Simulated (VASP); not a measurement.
# TiPd3 (Pm-3m) in VASP: further runs

Runs on TiPd3. Level: PBEsol+D3(BJ). Tasks: single point.

Everything below comes from runs of VASP 6.6.1. Logs are shortened: lines on timing, memory, paths and dates and some standing lists are left out, and cuts for length are marked.

**1. The structure**

It takes space group Pm-3m (No. 221, cubic). The conventional cell has a = 3.820 Å, b = 3.820 Å, c = 3.820 Å, α = 90.00°, β = 90.00°, γ = 90.00°. Ti (site symmetry m-3m) is surrounded by 12 Pd at 2.70 Å. Pd (site symmetry 4/mmm) has 4 Ti at 2.70 Å and 8 Pd at 2.70 Å as nearest neighbours.

**2. Single point, PBEsol+D3(BJ)**

Contents of INCAR:

```
SYSTEM = TiPd3
PREC     = Accurate       ! precision mode
ENCUT    = 520            ! plane-wave cutoff, eV
EDIFF    = 1E-7           ! SCF threshold, eV
ISMEAR   = -1             ! smearing method
SIGMA    = 0.3            ! smearing width, eV
LREAL    = .False.        ! projectors in reciprocal space
LASPH    = .True.         ! aspherical terms in the spheres
NELM     = 60             ! most SCF steps
ALGO     = Normal         ! electronic algorithm
ISIF     = 2              ! what is computed and relaxed
LWAVE    = .False.        ! write WAVECAR
LCHARG   = .True.         ! write CHGCAR
GGA      = PS             ! functional
IVDW     = 12             ! dispersion correction
LELF     = .True.         ! ELF
LVHAR    = .True.       
NBANDS   = 29             ! bands
```

Contents of KPOINTS:

```
Automatic mesh
0
Gamma
  5 5 5
  0 0 0
```

Contents of POSCAR:

```
TiPd3
1.0
    3.8200000000      0.0000000000      0.0000000000
    0.0000000000      3.8200000000      0.0000000000
    0.0000000000      0.0000000000      3.8200000000
Ti Pd
1 3
Direct
    0.0000000000      0.0000000000      0.0000000000
    0.0000000000      0.5000000000      0.5000000000
    0.5000000000      0.0000000000      0.5000000000
    0.5000000000      0.5000000000      0.0000000000
```

Potentials or basis: VASP PAW PBE potentials, release 64 (Ti_sv, Pd).

Launch:

```sh
> cat potpaw_PBE.64/Ti_sv/POTCAR potpaw_PBE.64/Pd/POTCAR > POTCAR
> mpirun -np 1 vasp_std > vasp.out
```

OUTCAR:

```text
SYSTEM = TiPd3
   PREC = Accurate
   ENCUT = 520
   EDIFF = 1E-7
   ISMEAR = -1
   LREAL = .False.
   LASPH = .True.
   NELM = 60
   ISIF = 2
   GGA = PS
   IVDW = 12
 IVDW          = 12

 ion  position               nearest neighbor table
   1  0.000  0.000  0.000-   2 2.70   3 2.70   4 2.70   2 2.70   3 2.70   2 2.70   4 2.70   2 2.70
                             3 2.70   4 2.70   3 2.70   4 2.70
   2  0.000  0.500  0.500-   1 2.70   3 2.70   4 2.70   1 2.70   4 2.70   1 2.70   3 2.70   1 2.70
                             3 2.70   4 2.70   4 2.70   3 2.70
   3  0.500  0.000  0.500-   1 2.70   2 2.70   4 2.70   1 2.70   4 2.70   2 2.70   4 2.70   4 2.70
                             1 2.70   2 2.70   1 2.70   2 2.70
   4  0.500  0.500  0.000-   1 2.70   2 2.70   3 2.70   2 2.70   3 2.70   1 2.70   3 2.70   3 2.70
                             1 2.70   2 2.70   2 2.70   1 2.70

  LATTYP: Found a simple cubic cell.
 ALAT       =     3.8200000000

  Lattice vectors:

 A1 = (   3.8200000000,   0.0000000000,   0.0000000000)
 A2 = (   0.0000000000,   3.8200000000,   0.0000000000)
 A3 = (   0.0000000000,   0.0000000000,   3.8200000000)

Analysis of symmetry for initial positions (statically):
=====================================================================
 Subroutine PRICEL returns:
 Original cell was already a primitive cell.

 Routine SETGRP: Setting up the symmetry group for a
 simple cubic supercell.

 Subroutine GETGRP returns: Found 48 space group operations
 (whereof 48 operations were pure point group operations)
 out of a pool of 48 trial point group operations.

The static configuration has the point symmetry O_h .

Analysis of symmetry for dynamics (positions and initial velocities):
=====================================================================
 Subroutine PRICEL returns:
 Original cell was already a primitive cell.

 Routine SETGRP: Setting up the symmetry group for a
 simple cubic supercell.

 Subroutine GETGRP returns: Found 48 space group operations
 (whereof 48 operations were pure point group operations)
 out of a pool of 48 trial point group operations.

The dynamic configuration has the point symmetry O_h .

 Subroutine INISYM returns: Found 48 space group operations
 (whereof 48 operations are pure point group operations),
 and found     1 'primitive' translations

----------------------------------------------------------------------------------------

                                     Primitive cell

  volume of cell :      55.7430

  direct lattice vectors                    reciprocal lattice vectors
     3.820000000  0.000000000  0.000000000     0.261780105  0.000000000  0.000000000
     0.000000000  3.820000000  0.000000000     0.000000000  0.261780105  0.000000000
     0.000000000  0.000000000  3.820000000     0.000000000  0.000000000  0.261780105

  length of vectors
     3.820000000  3.820000000  3.820000000     0.261780105  0.261780105  0.261780105

  position of ions in fractional coordinates (direct lattice)
     0.000000000  0.000000000  0.000000000
     0.000000000  0.500000000  0.500000000
     0.500000000  0.000000000  0.500000000
     0.500000000  0.500000000  0.000000000

  ion indices of the primitive-cell ions
   primitive index   ion index
                 1           1
                 2           2
                 3           3
                 4           4

----------------------------------------------------------------------------------------

 KPOINTS: Automatic mesh

Automatic generation of k-mesh.
 Grid dimensions read from file:
 generate k-points for:    5    5    5

 Generating k-lattice:

  Cartesian coordinates                     Fractional coordinates (reciprocal lattice)
     0.052356021  0.000000000  0.000000000     0.200000000  0.000000000  0.000000000
     0.000000000  0.052356021  0.000000000     0.000000000  0.200000000  0.000000000
     0.000000000  0.000000000  0.052356021     0.000000000  0.000000000  0.200000000

  Length of vectors
     0.052356021  0.052356021  0.052356021

  Shift w.r.t. Gamma in fractional coordinates (k-lattice)
     0.000000000  0.000000000  0.000000000

 Subroutine IBZKPT returns following result:
 ===========================================

 Found     10 irreducible k-points:

 Following reciprocal coordinates:
            Coordinates               Weight
  0.000000  0.000000  0.000000      1.000000
  0.200000  0.000000  0.000000      6.000000
  0.400000  0.000000  0.000000      6.000000
  0.200000  0.200000  0.000000     12.000000
  0.400000  0.200000  0.000000     24.000000
  0.400000  0.400000  0.000000     12.000000
  0.200000  0.200000  0.200000      8.000000
  0.400000  0.200000  0.200000     24.000000
  0.400000  0.400000  0.200000     24.000000
  0.400000  0.400000  0.400000      8.000000
   k-points           NKPTS =     10   k-points in BZ     NKDIM =     10   number of bands    NBANDS=     29
   number of dos      NEDOS =    301   number of ions     NIONS =      4
   total plane-waves  NPLWV =  21952
   dimension x,y,z NGX =    28 NGY =   28 NGZ =   28
   dimension x,y,z NGXF=    56 NGYF=   56 NGZF=   56
   ions per type =               1   3
   NGX,Y,Z   is equivalent  to a cutoff of  12.19, 12.19, 12.19 a.u.
   NGXF,Y,Z  is equivalent  to a cutoff of  24.37, 24.37, 24.37 a.u.
 SYSTEM =  TiPd3
   PREC   = accura    normal or accurate (medium, high low for compatibility)
   ISTART =      0    job   : 0-new  1-cont  2-samecut
   ICHARG =      2    charge: 1-file 2-atom 10-const
   ISPIN  =      1    spin polarized calculation?
   LNONCOLLINEAR =      F non collinear calculations
   LSORBIT =      F    spin-orbit coupling
   LASPH  =      T    aspherical Exc in radial PAW
   ENCUT  =  520.0 eV  38.22 Ry    6.18 a.u.   7.10  7.10  7.10*2*pi/ulx,y,z
   NELM   =     60;   NELMIN=  2; NELMDL= -5     # of ELM steps
   EDIFF  = 0.1E-06   stopping-criterion for ELM
   LREAL  =      F    real-space projection
   EDIFFG = 0.1E-05   stopping-criterion for IOM
   NSW    =      0    number of steps for IOM
   IBRION =     -1    ionic relax: 0-MD 1-quasi-New 2-CG
   NFREE  =      0    steps in history (QN), initial steepest desc. (CG)
   ISIF   =      2    stress and relaxation
   ISYM   =      2    0-nonsym 1-usesym 2-fastsym
   POTIM  = 0.5000    time-step for ionic-motion
   TEBEG  =    0.0;   TEEND  =   0.0 temperature during run
   PSTRESS=    0.0 pullay stress
   NELECT =      42.0000    total number of electrons
   NUPDOWN=      -1.0000    fix difference up-down
   EMIN   =  10.00;   EMAX   =-10.00  energy-range for DOS
   EFERMI =   0.00;   METHOD = LEGACY
   ISMEAR =    -1;   SIGMA  =   0.30  broadening in eV -4-tet -1-fermi 0-gaus
   EFERMI_NEDOS =   21; number of points for ismear=-14 and -15
   IALGO  =     38    algorithm
   IMIX   =      4    mixing-type and parameters
     AMIX     =   0.40;   BMIX     =  1.00
     AMIX_MAG =   1.60;   BMIX_MAG =  1.00
  volume/ion in A,a.u.               =      13.94        94.04
  Fermi-wavevector in a.u.,A,eV,Ry     =   1.489685  2.815097 30.193541  2.219163
  Thomas-Fermi vector in A             =   2.602563
   LORBIT       =      0    0 simple, 1 ext, 2 COOP (PROOUT), +10 PAW based schemes
   GGA     = PS    functional components
   LHFCALC =     F    Hartree Fock is set to
   AEXX    =    0.0000 exact exchange contribution
   IVDW    =    12    specifies the selected vdW correction
   LEPSILON=     F    determine dielectric tensor
   LRPA    =     F    only Hartree local field effects (RPA)
 non-spin polarized calculation
  energy-cutoff  :      520.00
  volume of cell :       55.74
 maximum number of plane-waves:      1516
   NGX = 15   NGY = 15   NGZ = 15

 number of electron      42.0000032 magnetization

 Free energy of the ion-electron system (eV)
  ---------------------------------------------------
  ext. energy  EPLUGINS =         0.00000000
  ---------------------------------------------------
  free energy    TOTEN  =       -29.15342253 eV

  energy without entropy =      -28.44274560  energy(sigma->0) =      -28.79808407

 E-fermi :  11.3344     XC(G=0): -13.4983

 val. band max:       11.2125989182   @ k =   0.2000   0.2000   0.0000
 cond. band min:      11.7392955830   @ k =   0.4000   0.0000   0.0000
 fundamental gap:      0.5266966648
 Fermi energy:        11.3344276462

 k-point     1 :       0.0000    0.0000    0.0000
  band No.  band energies     occupation
      1     -46.0491      2.00000
      2     -22.3835      2.00000
      3     -22.3835      2.00000
      4     -22.3835      2.00000
      5       3.2151      2.00000
      6       4.8563      2.00000
[... 21 lines left out ...]
     28      14.0676      0.00022
     29      22.0613      0.00000

 k-point     2 :       0.2000    0.0000    0.0000
  band No.  band energies     occupation
      1     -46.0483      2.00000
      2     -22.3950      2.00000
      3     -22.3852      2.00000
      4     -22.3852      2.00000
      5       3.7182      2.00000
      6       5.1502      2.00000
[... 21 lines left out ...]
     28      16.0979      0.00000
     29      21.8165      0.00000

 k-point     3 :       0.4000    0.0000    0.0000
  band No.  band energies     occupation
      1     -46.0470      2.00000
      2     -22.4135      2.00000
      3     -22.3878      2.00000
      4     -22.3878      2.00000
      5       4.9245      2.00000
      6       5.7186      2.00000
[... 21 lines left out ...]
     28      18.7797      0.00000
     29      21.3570      0.00000

 k-point     4 :       0.2000    0.2000    0.0000
  band No.  band energies     occupation
      1     -46.0477      2.00000
      2     -22.3979      2.00000
      3     -22.3923      2.00000
      4     -22.3867      2.00000
      5       4.1785      2.00000
      6       5.4179      2.00000
[... 21 lines left out ...]
     28      17.3453      0.00000
     29      20.5177      0.00000

 k-point     5 :       0.4000    0.2000    0.0000
  band No.  band energies     occupation
      1     -46.0467      2.00000
      2     -22.4113      2.00000
      3     -22.3951      2.00000
      4     -22.3893      2.00000
      5       5.2972      2.00000
      6       6.0113      2.00000
[... 21 lines left out ...]
     28      18.4352      0.00000
     29      19.7279      0.00000

 k-point     6 :       0.4000    0.4000    0.0000
  band No.  band energies     occupation
      1     -46.0460      2.00000
      2     -22.4084      2.00000
      3     -22.4063      2.00000
      4     -22.3917      2.00000
      5       6.0565      2.00000
      6       6.4719      2.00000
[... 21 lines left out ...]
     28      16.0811      0.00000
     29      21.8148      0.00000

 k-point     7 :       0.2000    0.2000    0.2000
  band No.  band energies     occupation
      1     -46.0472      2.00000
      2     -22.4007      2.00000
      3     -22.3924      2.00000
      4     -22.3924      2.00000
      5       4.5359      2.00000
      6       5.5803      2.00000
[... 21 lines left out ...]
     28      15.7287      0.00000
     29      21.1391      0.00000

 k-point     8 :       0.4000    0.2000    0.2000
  band No.  band energies     occupation
      1     -46.0464      2.00000
      2     -22.4093      2.00000
      3     -22.3975      2.00000
      4     -22.3925      2.00000
      5       5.3428      2.00000
      6       5.9063      2.00000
[... 21 lines left out ...]
     28      16.7983      0.00000
     29      19.1906      0.00000

 k-point     9 :       0.4000    0.4000    0.2000
  band No.  band energies     occupation
      1     -46.0460      2.00000
      2     -22.4065      2.00000
      3     -22.4038      2.00000
      4     -22.3947      2.00000
      5       5.5688      2.00000
      6       5.8014      2.00000
[... 21 lines left out ...]
     28      15.6814      0.00000
     29      19.3452      0.00000

 k-point    10 :       0.4000    0.4000    0.4000
  band No.  band energies     occupation
      1     -46.0461      2.00000
      2     -22.4030      2.00000
      3     -22.3999      2.00000
      4     -22.3999      2.00000
      5       5.2556      2.00000
      6       5.3275      2.00000
[... 21 lines left out ...]
     28      13.9522      0.00032
     29      19.0324      0.00000

------------------------ aborting loop because EDIFF is reached ----------------------------------------

 Edisp (eV)   -2.71546

 E8    (eV) :    -1.8360

  FORCE on cell =-STRESS in cart. coord.  units (eV):
  Direction    XX          YY          ZZ          XY          YZ          ZX
  --------------------------------------------------------------------------------------
  -------------------------------------------------------------------------------------
  Total       0.57844     0.57844     0.57844     0.00000     0.00000     0.00000
  in kB      16.62572    16.62572    16.62572     0.00000     0.00000     0.00000
  external pressure =       16.63 kB  Pullay stress =        0.00 kB

 VOLUME and BASIS-vectors are now :
 -----------------------------------------------------------------------------
  energy-cutoff  :      520.00
  volume of cell :       55.74
      direct lattice vectors                 reciprocal lattice vectors
     3.820000000  0.000000000  0.000000000     0.261780105  0.000000000  0.000000000
     0.000000000  3.820000000  0.000000000     0.000000000  0.261780105  0.000000000
     0.000000000  0.000000000  3.820000000     0.000000000  0.000000000  0.261780105

 POSITION                                       TOTAL-FORCE (eV/Angst)
 -----------------------------------------------------------------------------------
      0.00000      0.00000      0.00000         0.000000      0.000000      0.000000
      0.00000      1.91000      1.91000         0.000000      0.000000      0.000000
      1.91000      0.00000      1.91000         0.000000      0.000000      0.000000
      1.91000      1.91000      0.00000         0.000000      0.000000      0.000000
 -----------------------------------------------------------------------------------
    total drift:                                0.000000      0.000000      0.000000

  FREE ENERGIE OF THE ION-ELECTRON SYSTEM (eV)
  ---------------------------------------------------
  free  energy   TOTEN  =       -31.8688827075 eV

  energy  without entropy=      -31.1582057785  energy(sigma->0) =      -31.51354424
```

Wall time 30 s (1 thread of AMD EPYC 7R43 (Zen 3), shared host); peak memory 0.14 GiB.

What came out:

* Free energy: -31.8689 eV
* Pressure: 1.7 GPa
* Band gap on the k mesh: none (metal or under the smearing width)
* Dispersion energy per atom: -0.679 eV

Levels at points of the mesh, in eV from the Fermi level:
| k point | band 18 | band 19 | band 20 | band 21 | band 22 | band 23 | band 24 | band 25 |
| --- | --- | --- | --- | --- | --- | --- | --- | --- |
| (0.00, 0.00, 0.00) | -0.35 | -0.35 | -0.35 | 1.63 | 1.63 | 2.34 | 2.34 | 2.34 |

Caveat: the PAW data sets were made with another functional, which shifts forces and pressure a little; pairwise dispersion overbinds metals, which lowers pressure and volume.

(Part 1 of 2 ends here.)
